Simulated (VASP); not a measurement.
**Native point defects of ZrB2**

Wanted: a map of the native defects of ZrB2, all in one supercell and at one level. The start is a cell from a database of measured crystal structures.

Method: PBE; plane waves and PAW (Zr_sv, B), in the first sound run; inputs show where later runs differ, in VASP 6.6.1.

### 1. The host crystal

It takes space group P6/mmm (No. 191, hexagonal). The conventional cell has a = 3.170 Å, b = 3.170 Å, c = 3.533 Å, α = 90.00°, β = 90.00°, γ = 120.00°. Nearest to Zr lie 12 B at 2.54 Å. Nearest to B lie 3 B at 1.83 Å and 6 Zr at 2.54 Å. Farther neighbours are not listed.

Coordinates:

```xyz
3
Lattice="3.1700 0.0000 0.0000 -1.5850 2.7453 0.0000 0.0000 0.0000 3.5330" Properties=species:S:1:pos:R:3 pbc="T T T"
Zr    0.0000    0.0000    0.0000
B     1.5850    0.9151    1.7665
B     0.0000    1.8302    1.7665
```

### 2. The host at zero pressure

First cell and atoms are relaxed at a raised cutoff, so that later runs start from this functional's own cell.

The input, INCAR:

```
SYSTEM = ZrB2
PREC = Accurate
ENCUT = 420
EDIFF = 1E-06
NELM = 120
ISMEAR = 0
SIGMA = 0.05
LREAL = .FALSE.
ALGO = Normal
GGA = PE
NBANDS = 15
LASPH = .TRUE.
LORBIT = 11
LWAVE = .FALSE.
LCHARG = .FALSE.
KPAR = 8
IBRION = 2
NSW = 40
ISIF = 3
EDIFFG = -0.02
POTIM = 0.4
```

The input, POSCAR:

```
ZrB2
1.0
    3.1700000000      0.0000000000      0.0000000000
   -1.5850000000      2.7453005300      0.0000000000
    0.0000000000      0.0000000000      3.5330000000
Zr B
1 2
Direct
    0.0000000000      0.0000000000      0.0000000000
    0.6666666667      0.3333333333      0.5000000000
    0.3333333333      0.6666666667      0.5000000000
```

The input, KPOINTS:

```
Automatic mesh
0
Gamma
7 7 5
0 0 0
```

Potentials, in the order of the species: Zr_sv and B (PBE family, release 64).

On the command line:

```sh
$ mpirun -np 8 vasp_std
```

Log:

```text
[banner, memory and clock lines left out]
running    8 mpi-ranks, on    1 nodes
 distrk:  each k-point on    1 cores,    8 groups
 distr:  one band on    1 cores,    1 groups

 POSCAR found type information on POSCAR ZrB
 POSCAR found :  2 types and       3 ions
|                                                                             |
|           W    W    AA    RRRRR   N    N  II  N    N   GGGG   !!!           |
|           W    W   A  A   R    R  NN   N  II  NN   N  G    G  !!!           |
|           W    W  A    A  R    R  N N  N  II  N N  N  G       !!!           |
|           W WW W  AAAAAA  RRRRR   N  N N  II  N  N N  G  GGG   !            |
|           WW  WW  A    A  R   R   N   NN  II  N   NN  G    G                |
|           W    W  A    A  R    R  N    N  II  N    N   GGGG   !!!           |
|                                                                             |
|     For optimal performance we recommend to set                             |
|       NCORE = 2 up to number-of-cores-per-socket                            |
|     NCORE specifies how many cores store one orbital (NPAR=cpu/NCORE).      |
|     This setting can greatly improve the performance of VASP for DFT.       |
|     The default, NCORE=1 might be grossly inefficient on modern             |
|     multi-core architectures or massively parallel machines. Do your        |
|     Unfortunately you need to use the default for GW and RPA                |
|     calculations (for HF NCORE is supported but not extensively tested      |
|     yet).                                                                   |
|                                                                             |

 LDA part: xc-table for (Slater+PW92), standard interpolation
 POSCAR, INCAR and KPOINTS ok, starting setup
 FFT: planning ... GRIDC
 FFT: planning ... GRID_SOFT
 FFT: planning ... GRID
 WAVECAR not read
 entering main loop
       N       E                     dE             d eps       ncg     rms          rms(c)
DAV:   1     0.852548598807E+02    0.85255E+02   -0.84942E+03   720   0.101E+03
DAV:   2    -0.239934283207E+02   -0.10925E+03   -0.10483E+03   902   0.273E+02
DAV:   3    -0.275745990614E+02   -0.35812E+01   -0.35652E+01  1161   0.425E+01
DAV:   4    -0.276261143127E+02   -0.51515E-01   -0.51490E-01   816   0.474E+00
DAV:   5    -0.276269230241E+02   -0.80871E-03   -0.80869E-03  1129   0.460E-01    0.215E+01
DAV:   6    -0.249855396350E+02    0.26414E+01   -0.62036E+00   881   0.171E+01    0.868E+00
DAV:   7    -0.249453123146E+02    0.40227E-01   -0.69120E-01  1049   0.527E+00    0.315E+00
DAV:   8    -0.249478042277E+02   -0.24919E-02   -0.90832E-02   855   0.255E+00    0.550E-01
DAV:   9    -0.249441440622E+02    0.36602E-02   -0.19974E-02   913   0.107E+00    0.193E-01
DAV:  10    -0.249438527917E+02    0.29127E-03   -0.14382E-03   841   0.348E-01    0.420E-02
DAV:  11    -0.249438625034E+02   -0.97117E-05   -0.59924E-05   996   0.751E-02    0.154E-02
DAV:  12    -0.249438605157E+02    0.19876E-05   -0.42595E-06   882   0.138E-02    0.353E-03
DAV:  13    -0.249438605095E+02    0.62032E-08   -0.30882E-07   381   0.519E-03
   1 F= -.24943861E+02 E0= -.24942267E+02  d E =-.249439E+02
 curvature:   0.00 expect dE= 0.000E+00 dE for cont linesearch  0.000E+00
 trial: gam= 0.00000 g(F)=  0.101E-49 g(S)=  0.172E-02 ort = 0.000E+00 (trialstep = 0.100E+01)
 search vector abs. value=  0.172E-02
 bond charge predicted
       N       E                     dE             d eps       ncg     rms          rms(c)
DAV:   1    -0.249508393696E+02   -0.69789E-02   -0.21580E-01   832   0.460E+00    0.104E+00
DAV:   2    -0.249446073822E+02    0.62320E-02   -0.18200E-02   804   0.141E+00    0.266E-01
DAV:   3    -0.249438290266E+02    0.77836E-03   -0.45266E-03  1109   0.490E-01    0.107E-01
DAV:   4    -0.249439412783E+02   -0.11225E-03   -0.21194E-04  1099   0.923E-02    0.555E-02
DAV:   5    -0.249440270107E+02   -0.85732E-04   -0.19591E-04  1095   0.785E-02    0.327E-02
DAV:   6    -0.249440323656E+02   -0.53549E-05   -0.64893E-06  1067   0.205E-02    0.118E-02
DAV:   7    -0.249440321079E+02    0.25766E-06   -0.15050E-06   689   0.106E-02
   2 F= -.24944032E+02 E0= -.24942433E+02  d E =-.171598E-03
 trial-energy change:   -0.000172  1 .order   -0.000190   -0.001718    0.001339
 step:   0.5533(harm=  0.5620)  dis= 0.00000  next Energy=   -24.944333 (dE=-0.472E-03)
 bond charge predicted
       N       E                     dE             d eps       ncg     rms          rms(c)
DAV:   1    -0.249457126059E+02   -0.16802E-02   -0.43265E-02   825   0.205E+00    0.468E-01
DAV:   2    -0.249444319272E+02    0.12807E-02   -0.35293E-03   804   0.621E-01    0.119E-01
DAV:   3    -0.249442774382E+02    0.15449E-03   -0.93601E-04  1109   0.223E-01    0.491E-02
DAV:   4    -0.249443060942E+02   -0.28656E-04   -0.42271E-05  1091   0.415E-02    0.247E-02
DAV:   5    -0.249443289487E+02   -0.22855E-04   -0.39562E-05  1095   0.355E-02    0.150E-02
DAV:   6    -0.249443320527E+02   -0.31040E-05   -0.11911E-06   773   0.939E-03    0.513E-03
DAV:   7    -0.249443330021E+02   -0.94942E-06   -0.45028E-07   423   0.563E-03
   3 F= -.24944333E+02 E0= -.24942737E+02  d E =-.472493E-03
 curvature:  -0.28 expect dE=-0.111E-05 dE for cont linesearch -0.152E-07
 trial: gam=-0.00332 g(F)=  0.765E-50 g(S)=  0.395E-05 ort = 0.965E-05 (trialstep = 0.911E+00)
 search vector abs. value=  0.391E-05
 reached required accuracy - stopping structural energy minimisation
```

Wall time 3.8 s (8 MPI ranks of Intel Xeon 6975P-C (Granite Rapids), shared host); peak memory 1.1 GiB; 25 s of CPU time.

Lines that name or quote the potential files are left out of all logs, and their timing lines are given in words.

Parts of OUTCAR (step 2):

```text
ion  position               nearest neighbor table
   1  0.000  0.000  0.000-   2 2.54   3 2.54   2 2.54   3 2.54   2 2.54   2 2.54   3 2.54   3 2.54
                             2 2.54   2 2.54   3 2.54   3 2.54
   2  0.667  0.333  0.500-   3 1.83   3 1.83   3 1.83   1 2.54   1 2.54   1 2.54   1 2.54   1 2.54
                             1 2.54
   3  0.333  0.667  0.500-   2 1.83   2 1.83   2 1.83   1 2.54   1 2.54   1 2.54   1 2.54   1 2.54
                             1 2.54

  LATTYP: Found a hexagonal cell.
 ALAT       =     3.1700000000
 C/A-ratio  =     1.1145110410

 Subroutine GETGRP returns: Found 24 space group operations
 (whereof 24 operations were pure point group operations)

The static configuration has the point symmetry D_6h.

 Found     24 irreducible k-points:

   k-points           NKPTS =     24   k-points in BZ     NKDIM =     24   number of bands    NBANDS=     15

   dimension x,y,z NGX =    24 NGY =   24 NGZ =   24
   dimension x,y,z NGXF=    48 NGYF=   48 NGZF=   48

   ENCUT  =  420.0 eV  30.87 Ry    5.56 a.u.   5.30  5.30  5.90*2*pi/ulx,y,z

   NELECT =      18.0000    total number of electrons

 k-points in reciprocal lattice and weights: Automatic mesh
   0.00000000  0.00000000  0.00000000       0.004
   0.14285714  0.00000000  0.00000000       0.024
   0.28571429  0.00000000  0.00000000       0.024
   0.42857143  0.00000000  0.00000000       0.024
   0.14285714  0.14285714  0.00000000       0.024
   0.28571429  0.14285714  0.00000000       0.049
   0.42857143  0.14285714  0.00000000       0.024
   0.28571429  0.28571429  0.00000000       0.024
   0.00000000  0.00000000  0.20000000       0.008
[...]
0.42857143  0.14285714  0.40000000       0.049
   0.28571429  0.28571429  0.40000000       0.049

 average (electrostatic) potential at core
       1 -72.8924       2 -22.1076       3 -22.1076

 E-fermi :  10.1542

 k-point     1 :       0.0000    0.0000    0.0000
  band No.  band energies     occupation
    ...
      5      -2.2363      2.00000
      6       7.8537      2.00000
      7       7.8537      2.00000
      8       7.9060      2.00000
      9       8.1194      2.00000
     10      13.8592      0.00000
     11      13.8592      0.00000
     12      14.6342      0.00000
     13      14.6342      0.00000
     14      15.3024      0.00000
    ...

 k-point     2 :       0.1429    0.0000    0.0000
  band No.  band energies     occupation
    ...
      5      -1.8370      2.00000
      6       6.7877      2.00000
      7       7.7239      2.00000
      8       7.8442      2.00000
      9       8.2498      2.00000
     10      13.1203      0.00000
     11      13.6224      0.00000
     12      13.8413      0.00000
     13      14.3497      0.00000
     14      16.4798      0.00000
    ...

 k-point     3 :       0.2857    0.0000    0.0000
  band No.  band energies     occupation
    ...
      5      -0.7512      2.00000
      6       4.7877      2.00000
      7       7.0561      2.00000
      8       7.6766      2.00000
      9       8.4169      2.00000
     10      12.8168      0.00000
     11      13.1500      0.00000
     12      13.8050      0.00000
     13      14.1315      0.00000
     14      16.7500      0.00000
    ...

  Total       -0.0060025     -0.0060025      0.0153395      0.0000000      0.0000000     -0.0000000
  in kB       -0.3113815     -0.3113815      0.7957453      0.0000000      0.0000000     -0.0000000
  external PRESSURE =       0.0576608 kB  Pullay stress =       0.0000000 kB

  energy-cutoff  :      420.00
  volume of cell :       30.89
      direct lattice vectors                 reciprocal lattice vectors
     3.174735739  0.000000000 -0.000000000     0.314986847  0.181857741 -0.000000000
    -1.587367869  2.749401800  0.000000000    -0.000000000  0.363715482 -0.000000000
     0.000000000  0.000000000  3.538360273     0.000000000 -0.000000000  0.282616784

 POSITION                                       TOTAL-FORCE (eV/Angst)
 -----------------------------------------------------------------------------------
      0.00000      0.00000      3.53836        -0.000000      0.000000      0.000000
      1.58737      0.91647      1.76918         0.000000     -0.000000      0.000000
     -0.00000      1.83293      1.76918        -0.000000      0.000000      0.000000
 -----------------------------------------------------------------------------------
    total drift:                               -0.000000      0.000000      0.000000

  FREE ENERGIE OF THE ION-ELECTRON SYSTEM (eV)
  ---------------------------------------------------
  free  energy   TOTEN  =       -24.9443330021 eV

  energy  without entropy=      -24.9411404965  energy(sigma->0) =      -24.94273675

 reached required accuracy - stopping structural energy minimisation

 total charge
# of ion       s       p       d       tot
------------------------------------------
    1        2.167   6.029   1.766   9.961
    2        0.664   1.235   0.000   1.899
    3        0.664   1.235   0.000   1.899
--------------------------------------------------
tot          3.495   8.499   1.766  13.760

[... 3 further parts left out ...]
```

CONTCAR:

```
ZrB2
   1.00000000000000
     3.1747357387242761    0.0000000000000000   -0.0000000000000000
    -1.5873678693621380    2.7494018000409239    0.0000000000000000
     0.0000000000000000    0.0000000000000000    3.5383602727486956
  Zr              B
     1     2
Direct
     0.0000000000000000    0.0000000000000000    1.0000000000000000
     0.6666666667000030    0.3333333332999970    0.5000000000000000
     0.3333333332999970    0.6666666667000030    0.5000000000000000
```

The k-mesh is coarse for a metal. The run keeps the 24 symmetry operations of its start, so it cannot find a distortion of lower symmetry.

The steps of the relaxation:

```csv
step,energy less that of the first step (eV),largest force (eV/Å),pressure (GPa),volume (Å³)
1,0.0000,0.0000,1.10,30.75
2,-0.0002,0.0000,-0.85,31.00
3,-0.0005,0.0000,0.01,30.89
```

```csv
"conventional cell, symmetrised",before,after,change
a (Å),3.170,3.175,+0.1 %
b (Å),3.170,3.175,+0.1 %
c (Å),3.533,3.538,+0.2 %
volume (Å³/atom),10.25,10.30,+0.5 %
```

Final coordinates:

```
Zr B
1.0
     3.17474    0.00000    0.00000
    -1.58737    2.74940    0.00000
     0.00000    0.00000    3.53836
Zr B
1 2
Cartesian
  0.0000 0.0000 0.0000
  1.5874 0.9165 1.7692
  0.0000 1.8329 1.7692
```

Numbers from this step:

- electronic cycles: 27
- electrons: 18
- free energy (TOTEN): -24.94 eV
- energy at zero smearing: -24.94 eV
- Fermi energy: 10.15 eV
- metallic: yes

The run ended after 3 ionic steps, 0.000 eV below its first step, once forces and stress met EDIFFG = -0.02.

(Part 1 of 8 ends here.)

[Lines on the potential files, build, host, timing and source positions are cut from VASP's logs without a mark.]

[Logs are printed without paths, hosts, clocks, repeated set-up lines and the standing remarks that a program may print on its own settings, such as how far it seeks lower states.]

[Hosts, paths, dates, database ids (printed as entryN), source tags and the programs' standing remarks are cut or masked in the printed files.]

[Runs that stopped without an error message from VASP are left out.]

[In band tables of VASP the shares of atoms and orbitals are scaled to a sum of 1 inside the atoms' spheres.]
